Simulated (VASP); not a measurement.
# LiMg8O8 (a cell with a defect) in VASP: a series of runs, part 2 of 2

VASP 6.6.1.

### Step 3. Single point, PBE+D3(BJ), collinear spin, typed start

The input, INCAR:

```
SYSTEM = LiMg8O8
PREC = Accurate
ENCUT = 520
EDIFF = 1E-6
ISMEAR = 0
SIGMA = 0.02
LREAL = Auto
LASPH = .TRUE.
NELM = 150
ALGO = Fast
ISIF = 2
LWAVE = .FALSE.
LCHARG = .TRUE.
ISPIN = 2
MAGMOM = 0 0 0 0 0 0 0 0 0 0 0 0 0 0 0 0 1
LORBIT = 11
GGA = PE
IVDW = 12
LELF = .TRUE.
LVHAR = .TRUE.
NBANDS = 52
```

The input, KPOINTS:

```
regular mesh
0
G
  2 2 2
  0 0 0
```

The input, POSCAR:

```
LiMg8O8
1.0
    0.0000000000      4.2993000000      4.2993000000
    4.2993000000      0.0000000000      4.2993000000
    4.2993000000      4.2993000000      0.0000000000
Mg O Li
8 8 1
Direct
   -0.0112989350     -0.0126049355     -0.0128088330
   -0.0112100807     -0.0125268258      0.5362815734
   -0.0113281687      0.5368091819     -0.0128335079
    0.0006449099      0.4999201700      0.4995699895
    0.5381265635     -0.0126486241     -0.0128185441
    0.5012344351     -0.0007354528      0.4995767483
    0.5012437257      0.4999371371     -0.0010493952
    0.5012341952      0.4999796842      0.4995635895
    0.2478821562      0.2464726791      0.2462286633
    0.2479045465      0.2465577097      0.7590042722
    0.2478688686      0.7595032527      0.2462040998
    0.2537057147      0.7489131320      0.7485288999
    0.7608027750      0.2465152301      0.2462023172
    0.7502427663      0.2524023437      0.7485113883
    0.7502065719      0.7488430628      0.2521724805
    0.7502336345      0.7488926282      0.7484952968
    1.1261542112      1.1248880465      0.1242012115
```

Potentials or basis: VASP PAW PBE potentials, release 64 (Mg, O, Li_sv).

The run is started by

```sh
$ cat potpaw_PBE.64/Mg/POTCAR potpaw_PBE.64/O/POTCAR potpaw_PBE.64/Li_sv/POTCAR > POTCAR
$ mpirun -np 1 vasp_std > vasp.out
```

OUTCAR:

```text
SYSTEM = LiMg8O8
   PREC = Accurate
   ENCUT = 520
   EDIFF = 1E-6
   ISMEAR = 0
   LREAL = Auto
   LASPH = .TRUE.
   NELM = 150
   ISIF = 2
   ISPIN = 2
   LORBIT = 11
   GGA = PE
   IVDW = 12
 IVDW          = 12

 ion  position               nearest neighbor table
   1  0.989  0.987  0.987-  17 2.05  15 2.06  14 2.06  12 2.06  13 2.24  11 2.24  10 2.24   5 2.74
                             3 2.74   2 2.74   6 3.05   4 3.05   7 3.05   7 3.05   6 3.05   4 3.05
   2  0.989  0.987  0.536-  17 2.05  16 2.06  14 2.06  12 2.06  11 2.24  13 2.24   9 2.24   3 2.74
                             5 2.74   1 2.74   8 3.05   4 3.05   6 3.05   6 3.05   4 3.05   8 3.05
   3  0.989  0.537  0.987-  17 2.04  15 2.06  16 2.06  12 2.06  13 2.24   9 2.24  10 2.24   5 2.74
                             1 2.74   2 2.74   8 3.05   4 3.05   7 3.05   7 3.05   4 3.05   8 3.05
   4  0.001  0.500  0.500-  15 2.14  16 2.14  14 2.14  10 2.18   9 2.18  11 2.18   6 3.04   8 3.04
[... 1054 lines left out ...]
      1.07091      1.07635      1.07931        -0.002203      0.007098      0.001557
 -----------------------------------------------------------------------------------
    total drift:                                0.001197      0.003359     -0.002789

  FREE ENERGIE OF THE ION-ELECTRON SYSTEM (eV)
  ---------------------------------------------------
  free  energy   TOTEN  =       -96.4660843577 eV

  energy  without entropy=      -96.4632695140  energy(sigma->0) =      -96.46467694

 total charge

# of ion       s       p       d       tot
------------------------------------------
    1        0.174   0.184   0.076   0.434
    2        0.174   0.184   0.076   0.434
    3        0.174   0.184   0.076   0.434
    4        0.152   0.158   0.064   0.374
    5        0.174   0.184   0.076   0.434
    6        0.152   0.158   0.064   0.374
[... 9 lines left out ...]
   16        1.564   3.536   0.000   5.100
   17        2.081   0.197   0.000   2.278
--------------------------------------------------
tot         15.862  29.755   0.561  46.178

 magnetization (x)

# of ion       s       p       d       tot
------------------------------------------
    1        0.014   0.007   0.001   0.021
    2        0.013   0.007   0.001   0.021
    3        0.014   0.007   0.001   0.021
    4        0.011   0.006   0.000   0.018
    5        0.014   0.007   0.001   0.021
    6        0.011   0.006   0.000   0.018
[... 9 lines left out ...]
   16        0.017   0.008   0.000   0.025
   17        0.002   0.004   0.000   0.007
--------------------------------------------------
tot          0.215   0.135   0.004   0.354
```

stdout:

```text
POSCAR found type information on POSCAR MgO Li
 POSCAR found :  3 types and      17 ions
 scaLAPACK will be used
 LDA part: xc-table for (Slater+PW92), standard interpolation
 POSCAR, INCAR and KPOINTS ok, starting setup
 FFT: planning ... GRIDC
 FFT: planning ... GRID_SOFT
 FFT: planning ... GRID
 WAVECAR not read
 entering main loop
WARNING in EDDRMM: call to ZHEGV failed, returncode =   6  3      5
WARNING in EDDRMM: call to ZHEGV failed, returncode =   8  4     43
WARNING in EDDRMM: call to ZHEGV failed, returncode =   6  3     31
WARNING in EDDRMM: call to ZHEGV failed, returncode =   6  3     13
WARNING in EDDRMM: call to ZHEGV failed, returncode =   8  4     43
WARNING in EDDRMM: call to ZHEGV failed, returncode =   8  4     50
WARNING in EDDRMM: call to ZHEGV failed, returncode =   6  3     43
WARNING in EDDRMM: call to ZHEGV failed, returncode =   8  4     18
WARNING in EDDRMM: call to ZHEGV failed, returncode =   8  4     10
WARNING in EDDRMM: call to ZHEGV failed, returncode =   6  3     42
WARNING in EDDRMM: call to ZHEGV failed, returncode =   8  4     42
WARNING in EDDRMM: call to ZHEGV failed, returncode =   6  3     37
WARNING in EDDRMM: call to ZHEGV failed, returncode =   8  4      5
WARNING in EDDRMM: call to ZHEGV failed, returncode =   6  3     18
WARNING in EDDRMM: call to ZHEGV failed, returncode =   8  4     24
WARNING in EDDRMM: call to ZHEGV failed, returncode =   8  4     46
WARNING in EDDRMM: call to ZHEGV failed, returncode =   6  3     41
WARNING in EDDRMM: call to ZHEGV failed, returncode =   6  3     25
```

It took 38 min on 1 thread of AMD EPYC 7R43 (Zen 3), shared host; peak memory 0.41 GiB.

Results:

```
Free energy                                           : -96.4661 eV
Largest force                                         : 0.020 eV/Å
Band gap on the k mesh                                : none (metal or under the smearing width)
Net moment                                            : 0.75 μB per cell
Site moments                                          : Mg +0.02; O +0.02, +0.03; Li +0.01 μB
Valence electrons inside the program's atomic spheres : Mg 0.43, 0.37; O 5.07, 5.10; Li 2.28
Dispersion energy per atom                            : -0.296 eV
```

Forces in eV/Å, atoms in the order of the input:
```
Mg  -0.007 -0.005 -0.003
Mg   0.005  0.006 -0.005
Mg   0.003 -0.005  0.008
Mg  -0.001  0.001  0.000
Mg  -0.006  0.002  0.007
Mg   0.003 -0.001  0.002
Mg   0.001  0.001 -0.002
Mg  -0.002  0.000 -0.003
O    0.011  0.010  0.012
O   -0.010 -0.010  0.010
O   -0.011  0.010 -0.011
O   -0.009  0.011  0.009
O    0.010 -0.010 -0.010
O    0.013 -0.012  0.009
O    0.012  0.009 -0.012
O   -0.009 -0.012 -0.013
Li  -0.002  0.007  0.002
```

Caveat: the k mesh is coarse (spacing up to 0.63 Å⁻¹), so the values aren't converged; the cell was measured hot, at 1685 K.
